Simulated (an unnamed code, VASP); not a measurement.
# H4C2O (liquid 1,4-dioxane at 340 K): VASP beside the unnamed code

Aim: how closely do two programs agree when they are given the same cell, functional and k mesh? The cell is taken from a series of runs on this material, whose earlier steps may have relaxed, scaled, displaced or heated it; both programs get it as it stands.

Method: plane waves, with VASP 6.6.1 beside it; RPBE with D3(BJ), in the unnamed code.

## (1) Starting point

The cell holds 182 atoms: 52 C, 26 O and 104 H. Its edges and angles: a = 12.268 Å, b = 12.268 Å, c = 12.268 Å, α = 90.0°, β = 90.0°, γ = 90.0°. As first built, before any earlier steps moved the atoms or strained the cell (in the runner's words): 13 1,4-dioxane placed at random, at 1.03 g/cm^3; overlaps pushed apart, then 10 ps at 490 K with MMFF94 bonds, angles, torsions, charges and radii (Halgren, J. Comput. Chem. 17, 490 (1996)) in harmonic and 12-6 forms. Snapshot after 20 ps at 340 K and fixed volume.

## (2) VASP: single point, RPBE with D3(BJ)

A single point takes one fixed geometry, so differences don't come from the geometry; what else differs is listed under the comparison.

Lines of VASP's logs that name or quote its potential files are left out.

The input, INCAR:

```
SYSTEM = H4C2O
PREC = Accurate
ENCUT = 600
EDIFF = 1E-06
NELM = 120
ISMEAR = 0
SIGMA = 0.05
LREAL = Auto
ALGO = Normal
GGA = RP
IVDW = 12
NBANDS = 361
LORBIT = 11
LWAVE = .FALSE.
LCHARG = .FALSE.
ISIF = 2
LASPH = .TRUE.
GGA_COMPAT = .FALSE.
EFERMI = MIDGAP
```

The input, POSCAR:

```
H4C2O
1.0
   12.2683700000      0.0000000000      0.0000000000
    0.0000000000     12.2683700000      0.0000000000
    0.0000000000      0.0000000000     12.2683700000
C O H
52 26 104
Direct
    0.8863400000      0.2732000000      0.5565200000
    0.8897000000      0.3966600000      0.5168200000
    0.0101800000      0.3244200000      0.3739300000
    0.0636500000      0.2734200000      0.4728100000
    0.2952900000      0.2418500000      0.1581200000
    0.1928300000      0.2601200000      0.0908900000
    0.2471600000      0.4388500000      0.0483400000
    0.3529700000      0.4204400000      0.1108800000
    0.6184200000      0.8541500000      0.1419700000
    0.5444700000      0.7649300000      0.2043400000
    0.6049200000      0.8377900000      0.3604200000
    0.7099000000      0.8859500000      0.3125200000
    0.2988200000      0.8564700000      0.3718900000
    0.2426800000      0.7894200000      0.2863700000
    0.2638400000      0.9620700000      0.1752400000
    0.2050500000      0.0086200000      0.2718900000
    0.0787600000      0.6365500000      0.8438900000
    0.0757000000      0.7431500000      0.9138700000
    0.2407200000      0.7978700000      0.8206900000
    0.2679500000      0.6832300000      0.8501500000
    0.9966400000      0.5522700000      0.1739200000
    0.9113700000      0.4585000000      0.1610600000
    0.7882600000      0.6000800000      0.1339000000
    0.8403300000      0.6297600000      0.2412000000
    0.8185900000      0.4611700000      0.8505600000
    0.7228000000      0.3789800000      0.8804600000
    0.6044600000      0.4625300000      0.7591400000
    0.6912700000      0.5462700000      0.7316100000
    0.2314600000      0.1769200000      0.7254500000
    0.3097600000      0.2522700000      0.6603700000
[... 146 atom lines left out ...]
    0.3547900000      0.5545000000      0.6486100000
    0.3064400000      0.6721400000      0.5731900000
    0.5736400000      0.4849300000      0.4502700000
    0.4525500000      0.5189500000      0.3710900000
    0.4560700000      0.3262100000      0.4589900000
    0.4434100000      0.4048500000      0.5882000000
```

The input, KPOINTS:

```
Automatic mesh
0
Gamma
1 1 1
0 0 0
```

PAW data sets: C, O and H (PBE family, release 64).

The run is started by

```console
$ export OMP_NUM_THREADS=3
$ mpirun -np 1 vasp_gam
```

Numbers of over 12 decimals in the logs are rounded to 6 here.

What it wrote:

```text
[banner, memory and clock lines left out]
running    1 mpi-ranks, on    1 nodes
[...]
Offloading initialized ...    1 GPUs detected
[...]
|                                                                             |
|               ----> ADVICE to this user running VASP <----                  |
|                                                                             |
|     You enforced a specific xc type in the INCAR file but a different       |
|     [... a line on the potential file left out ...]
|     I HOPE YOU KNOW WHAT YOU ARE DOING!                                     |
|                                                                             |

 LDA part: xc-table for (Slater+PW92), standard interpolation
 POSCAR, INCAR and KPOINTS ok, starting setup
[...]
entering main loop
       N       E                     dE             d eps       ncg     rms          rms(c)
DAV:   1     0.379761576525E+04    0.37976E+04   -0.26214E+05   722   0.134E+03
DAV:   2    -0.598507405489E+03   -0.43961E+04   -0.41515E+04   923   0.302E+02
DAV:   3    -0.104559044580E+04   -0.44708E+03   -0.44276E+03   916   0.985E+01
DAV:   4    -0.105648580539E+04   -0.10895E+02   -0.10845E+02   924   0.167E+01
[...]
DAV:  18    -0.985427499162E+03    0.61901E-05   -0.71054E-06   892   0.804E-03    0.288E-03
DAV:  19    -0.985427496633E+03    0.25295E-05   -0.41564E-06   812   0.515E-03    0.244E-03
DAV:  20    -0.985427496145E+03    0.48789E-06   -0.71560E-07   604   0.255E-03
   1 F= -.10094702E+04 E0= -.10094702E+04  d E =0.000000E+00
```

From OUTCAR (step 2):

```text
  FREE ENERGIE OF THE ION-ELECTRON SYSTEM (eV)
  ---------------------------------------------------
  free  energy   TOTEN  =     -1009.4701653418 eV

  energy  without entropy=    -1009.4701653418  energy(sigma->0) =    -1009.47016534
```

The run ends at a pressure of -0.10 GPa, with forces up to 4.6 eV/Å.

## (3) the unnamed code: single point, RPBE with D3(BJ)

The unnamed code runs on its default PAW (the set named soft_2) files.

The same cell, functional, mesh and smearing now go to the unnamed code, which takes its cutoff from its data sets.

The input, input.yaml:

```yaml
crystal:
  lattice:
    - [12.26837, 0.0, 0.0]
    - [0.0, 12.26837, 0.0]
    - [0.0, 0.0, 12.26837]
  atoms:
    - { symbol: C, position: [0.88634, 0.2732, 0.55652] }
    - { symbol: C, position: [0.8897, 0.39666, 0.51682] }
    - { symbol: O, position: [0.9314, 0.41126, 0.41049] }
    - { symbol: C, position: [0.01018, 0.32442, 0.37393] }
    - { symbol: C, position: [0.06365, 0.27342, 0.47281] }
    - { symbol: O, position: [0.99136, 0.21873, 0.54596] }
    - { symbol: H, position: [0.82496, 0.22226, 0.52244] }
    - { symbol: H, position: [0.85692, 0.2745, 0.63985] }
    - { symbol: H, position: [0.93393, 0.44964, 0.57821] }
    - { symbol: H, position: [0.80079, 0.42618, 0.5181] }
    - { symbol: H, position: [0.07269, 0.36218, 0.31683] }
    - { symbol: H, position: [0.96541, 0.26268, 0.32853] }
    - { symbol: H, position: [0.1271, 0.21406, 0.448] }
    - { symbol: H, position: [0.10473, 0.34653, 0.51834] }
    - { symbol: C, position: [0.29529, 0.24185, 0.15812] }
    - { symbol: C, position: [0.19283, 0.26012, 0.09089] }
    - { symbol: O, position: [0.16117, 0.37018, 0.09521] }
    - { symbol: C, position: [0.24716, 0.43885, 0.04834] }
    - { symbol: C, position: [0.35297, 0.42044, 0.11088] }
    - { symbol: O, position: [0.37713, 0.30709, 0.11186] }
    - { symbol: H, position: [0.31628, 0.15347, 0.15968] }
    - { symbol: H, position: [0.27541, 0.25906, 0.24516] }
    - { symbol: H, position: [0.12584, 0.22161, 0.13155] }
    - { symbol: H, position: [0.20289, 0.2399, 0.00354] }
    - { symbol: H, position: [0.21539, 0.52489, 0.05125] }
    - { symbol: H, position: [0.26326, 0.41683, 0.96521] }
    - { symbol: H, position: [0.42219, 0.45438, 0.06659] }
    - { symbol: H, position: [0.34062, 0.44945, 0.19315] }
    - { symbol: C, position: [0.61842, 0.85415, 0.14197] }
    - { symbol: C, position: [0.54447, 0.76493, 0.20434] }
[... 146 atom lines left out ...]
    - { symbol: H, position: [0.35479, 0.5545, 0.64861] }
    - { symbol: H, position: [0.30644, 0.67214, 0.57319] }
    - { symbol: H, position: [0.57364, 0.48493, 0.45027] }
    - { symbol: H, position: [0.45255, 0.51895, 0.37109] }
    - { symbol: H, position: [0.45607, 0.32621, 0.45899] }
    - { symbol: H, position: [0.44341, 0.40485, 0.5882] }
kpoints:
  mp_grid: { grid: [1, 1, 1] }
hamiltonian:
  xc: rpbe
  dispersion: d3bj
scf:
  occupations: { method: gaussian, width: 0.05 }
output:
  forces: true
  stress: true
  populations: intrinsic
  dos:
    method: { smearing: { sigma: 0.15 } }
    de: 0.1
    projected: { site_lists: { C: [C], H: [H], O: [O] } }
  eigenvalues: true
  write_density: true
  write_potential: true
  volumetric_format: npy
  elf: true
```

The run is started by

```console
$ dft run input.yaml --threads 4 --pin off --max-ram 8192MiB --backend cpu --events-out ev --progress --plain --runs-dir out
```

What it wrote:

```text
Engine: dft, aarch64-unknown-linux-gnu
Pseudopotentials: kind: paw
Pseudopotential: C, paw, valence charge 4, recommended cutoff 420 eV (normal), C.paw
Pseudopotential: O, paw, valence charge 6, recommended cutoff 420 eV (normal), O.paw
Pseudopotential: H, paw, valence charge 1, recommended cutoff 420 eV (normal), H.paw
Functional definition: RPBE
  parameter kappa = 0.804
  parameter beta = 0.066725
  exchange = rpbe_x(kappa = kappa, mu = beta*pi^2/3)
  correlation = pbe_c(beta = beta)
Crystal: 182 atoms, lattice volume = 1846.548 Å³
Basis set: ecut = 420 eV, 36137 PW (Γ), exchange–correlation on 180×180×180 points (8 copies of the dense FFT grid, shifted against one another)
Bands: 416, of which v1, the nominal top of the filled ones, is band 234 counted from 1 (233 counted from 0)
Symmetry: 1 space group operations
Space group: P1 (ITA 1), of the structure as read, at distance tolerance 1.2e-4 Å
k-points: 1
Non-local potential: C, projectors of the file, l = 0: 2, l = 1: 2, l = 2: 1
Non-local potential: O, projectors of the file, l = 0: 2, l = 1: 2, l = 2: 1
Non-local potential: H, projectors of the file, l = 0: 2, l = 1: 1
PAW form: soft (Blöchl's): semilocal exchange-correlation on the pseudo side does not see the compensation charge
PAW frozen core: C, regenerated for the run's functional, and the local potential with it (the file was generated under x = pbe(κ = 0.804, μ = 0.219515), c = pbe(β = 0.066725))
PAW frozen core: O, regenerated for the run's functional, and the local potential with it (the file was generated under x = pbe(κ = 0.804, μ = 0.219515), c = pbe(β = 0.066725))
PAW one-centre angular grid: C, 110 points (default); XC on 64 Gauss nodes
PAW one-centre angular grid: O, 110 points (default); XC on 64 Gauss nodes
PAW one-centre angular grid: H, 110 points (default); XC on 64 Gauss nodes
Initial density: superposition of atomic densities (neutral atoms: chi_scale 0, normalization atom), corrected by the library's trained network
Initial wavefunctions: pseudopotential atomic-orbital guess
Functional: x = rpbe, c = pbe(β = 0.066725)
SCF iter   1: F=—  HF=-29587.449561 eV  |F-HF|=—  |Δ(HF+E_count)|=         —  Δρ=8.67e-3  dr2=1.39e0  ethr=1.77e-3  ⟨swp⟩=6.0  Hψ=1919  notcnv=0  defer=23
preconditioner: auto → Resta (q_TF=auto, 2.170 Å⁻¹)  ε∞=2.3  [insulator: Δε(μ)=4.518 eV  Ē_g=16.414 eV  σ=0.050 eV  W_gap=1.00  n_scr=304 (ndim 8)  ℏωp=18.7 eV  f_vac=0.259  D(μ)=0.00/eV (n_scr^D=0)  ε∞_Penn≈2.3]
SCF iter   2: F=—  HF=-29587.212276 eV  |F-HF|=—  |Δ(HF+E_count)|=   2.37e-1  Δρ=4.74e-3  dr2=2.70e-1  ethr=2.97e-4  ⟨swp⟩=2.0  Hψ=614  notcnv=0  defer=176
SCF iter   3: F=—  HF=-29587.194418 eV  |F-HF|=—  |Δ(HF+E_count)|=   1.79e-2  Δρ=1.97e-3  dr2=7.53e-2  ethr=5.77e-5  ⟨swp⟩=2.0  Hψ=426  notcnv=0  defer=176
SCF iter   4: F=—  HF=-29587.174059 eV  |F-HF|=—  |Δ(HF+E_count)|=   2.04e-2  Δρ=3.74e-4  dr2=2.98e-3  ethr=1.61e-5  ⟨swp⟩=3.0  Hψ=411  notcnv=0  defer=176
SCF iter   5: F=—  HF=-29587.170256 eV  |F-HF|=—  |Δ(HF+E_count)|=   3.80e-3  Δρ=2.08e-4  dr2=7.26e-4  ethr=6.37e-7  ⟨swp⟩=2.0  Hψ=476  notcnv=0  defer=176
SCF iter   6: F=—  HF=-29587.169336 eV  |F-HF|=—  |Δ(HF+E_count)|=   9.20e-4  Δρ=1.01e-4  dr2=1.64e-4  ethr=1.55e-7  ⟨swp⟩=2.0  Hψ=480  notcnv=0  defer=176
SCF iter   7: F=—  HF=-29587.169239 eV  |F-HF|=—  |Δ(HF+E_count)|=   9.68e-5  Δρ=1.85e-5  dr2=5.90e-6  ethr=3.50e-8  ⟨swp⟩=2.0  Hψ=474  notcnv=0  defer=176
SCF iter   8: F=—  HF=-29587.171989 eV  |F-HF|=—  |Δ(HF+E_count)|=   2.75e-3  Δρ=9.15e-6  dr2=1.32e-6  ethr=1.26e-9  ⟨swp⟩=2.0  Hψ=646  notcnv=0  defer=176
SCF iter   9: F=—  HF=-29587.171988 eV  |F-HF|=—  |Δ(HF+E_count)|=   6.19e-7  Δρ=3.36e-6  dr2=1.80e-7  ethr=2.83e-10  ⟨swp⟩=2.0  Hψ=474  notcnv=0  defer=176
SCF iter  10: F=-29587.171988 eV  HF=-29587.171988 eV  |F-HF|=1.89e-8  |Δ(HF+E_count)|=   9.14e-8  Δρ=8.19e-7  dr2=1.26e-8  ethr=2.14e-11  ⟨swp⟩=19.0  Hψ=3486  notcnv=0
SCF 1 converged in 10 iterations: F = -29587.171988 eV  dr2 = 1.26e-8
  greatest PAW one-centre occupation: 0.867 electrons in one spin orbital (limit 2), on the O atom at site 30 (counted from 0), in its partial waves of l = 0
[...]
atom 178  H      0.78106845     0.11430464     0.11408087
  atom 179  H     -1.62890475     0.79880531    -0.02760491
  atom 180  H     -0.27415062     0.33463687    -1.14261865
  atom 181  H     -0.66004812     0.94562396     0.50583424
  atom 182  H     -0.30298151    -0.44684665    -0.96677693
  max |Σ_I F_I| component: 2.33e-5 eV/Å
--- Stress (GPa, compression-positive) ---
       -0.927444      -0.018685       0.134000
       -0.018685      -0.507349       0.419760
        0.134000       0.419760       0.986959
  P = ⅓ Tr σ = -0.1493 GPa (-1.493 kbar)
--- Band table (eV) ---
  k-point 0: bands = [... 230 lower, -0.4636, -0.3819, -0.3645, -0.3035, 3.9639, 4.2799, 4.5598, 4.5713, ... 178 higher]
--- intrinsic populations: 182 sites ---
  site symbol       q [e]
     0      C      4.1616
     1      C      4.1030
     2      O      6.4102
     3      C      4.1321
     4      C      4.0922
     5      O      6.4091
     6      H      0.8250
     7      H      0.8174
     8      H      0.8563
     9      H      0.8340
    10      H      0.8212
    11      H      0.8377
    12      H      0.8159
    13      H      0.8747
    14      C      4.1163
    15      C      4.1340
    16      O      6.4118
    17      C      4.1317
    18      C      4.1416
    19      O      6.3912
    20      H      0.8287
    21      H      0.8707
    22      H      0.8147
    23      H      0.8418
[...]
174      H      0.8636
   175      H      0.8096
   176      H      0.8399
   177      H      0.8226
   178      H      0.8421
   179      H      0.8364
   180      H      0.8329
   181      H      0.8598
  spilling = -0.000000 (of n_electrons = 468.000000)
```

The job ended after 37 s (4 threads of Arm Neoverse V1, shared host; peak memory 2.5 GiB).

Reading the cycles: dr2 is the Hartree energy of the density residual (eV), the measure of convergence; HF is the Harris–Foulkes estimate of the energy, which meets the free energy F at convergence.

## (4) Side by side

Known differences besides the potentials themselves: the cutoff is 420 eV in the unnamed code and 600 eV in VASP (PREC = Accurate, projectors in real space); the unnamed code makes its cores anew for this functional, VASP keeps those of its PBE data sets. Total energies have different zeros and are not compared.

Compared:

| quantity | unnamed code | VASP | difference |
| --- | --- | --- | --- |
| pressure (GPa) | -0.15 | -0.10 | -0.05 |
| gap on the k mesh (eV) | 4.267 | 4.262 | +0.006 |

Forces on 10 of the 182 atoms, those with the largest forces and the largest differences (eV/Å; atoms numbered as in POSCAR):

| atom | unnamed code x, y, z | VASP x, y, z |
| --- | --- | --- |
| C10 | 0.717, 0.315, -2.351 | 0.668, 0.324, -2.498 |
| C18 | 4.220, -1.762, -0.679 | 4.140, -1.830, -0.625 |
| C22 | 1.168, 1.161, -0.307 | 1.282, 1.086, -0.243 |
| C24 | -2.119, 2.055, 1.285 | -2.234, 2.063, 1.330 |
| C30 | 0.258, -3.351, -0.658 | 0.156, -3.324, -0.708 |
| C42 | 0.819, -0.664, 2.915 | 0.840, -0.573, 2.917 |
| C49 | 2.730, 0.458, -1.073 | 2.668, 0.540, -1.061 |
| C51 | 2.811, -1.164, 0.990 | 2.862, -1.241, 0.894 |
| O57 | 0.177, -0.701, 0.317 | 0.188, -0.842, 0.383 |
| H173 | 2.537, 1.026, 1.669 | 2.540, 1.027, 1.673 |

The forces differ by 42 meV/Å r.m.s., which is 4.8 % of the r.m.s. force of 0.870 eV/Å (both taken over all components). A gap on the mesh is an upper bound, since the band edges may lie between its points.

## (5) Summary of results

```yaml
r_m_s_force_difference_single_point_rpbe_with_d3_bj: 4.8 % of the r.m.s. force
```

**Reading.** The r.m.s. force difference is 4.8 % of the r.m.s. force (single point, RPBE with D3(BJ)), beyond the 3 % picked in this series as the mark of a large difference. What causes the difference of the single point, RPBE with D3(BJ) pair stays open here. Such differences can come from data sets, numerical settings and the points named under the comparisons, not from the functional's error against experiment.

[Lines on the potential files, build, host, timing and source positions are cut from VASP's logs without a mark.]

[Logs are printed without paths, hosts, clocks, repeated set-up lines and the standing remarks that a program may print on its own settings, such as how far it seeks lower states.]

[Hosts, paths, dates, database ids (printed as entryN), source tags and the programs' standing remarks are cut or masked in the printed files.]

[VASP runs that did not converge can be left out without a line of their own.]

[The MMFF94 radii named for the starting cell were scaled by 0.96; in molecules described by MMFF94, hydrogen bound to N, O or S took a small fixed 12-6 site in their place.]
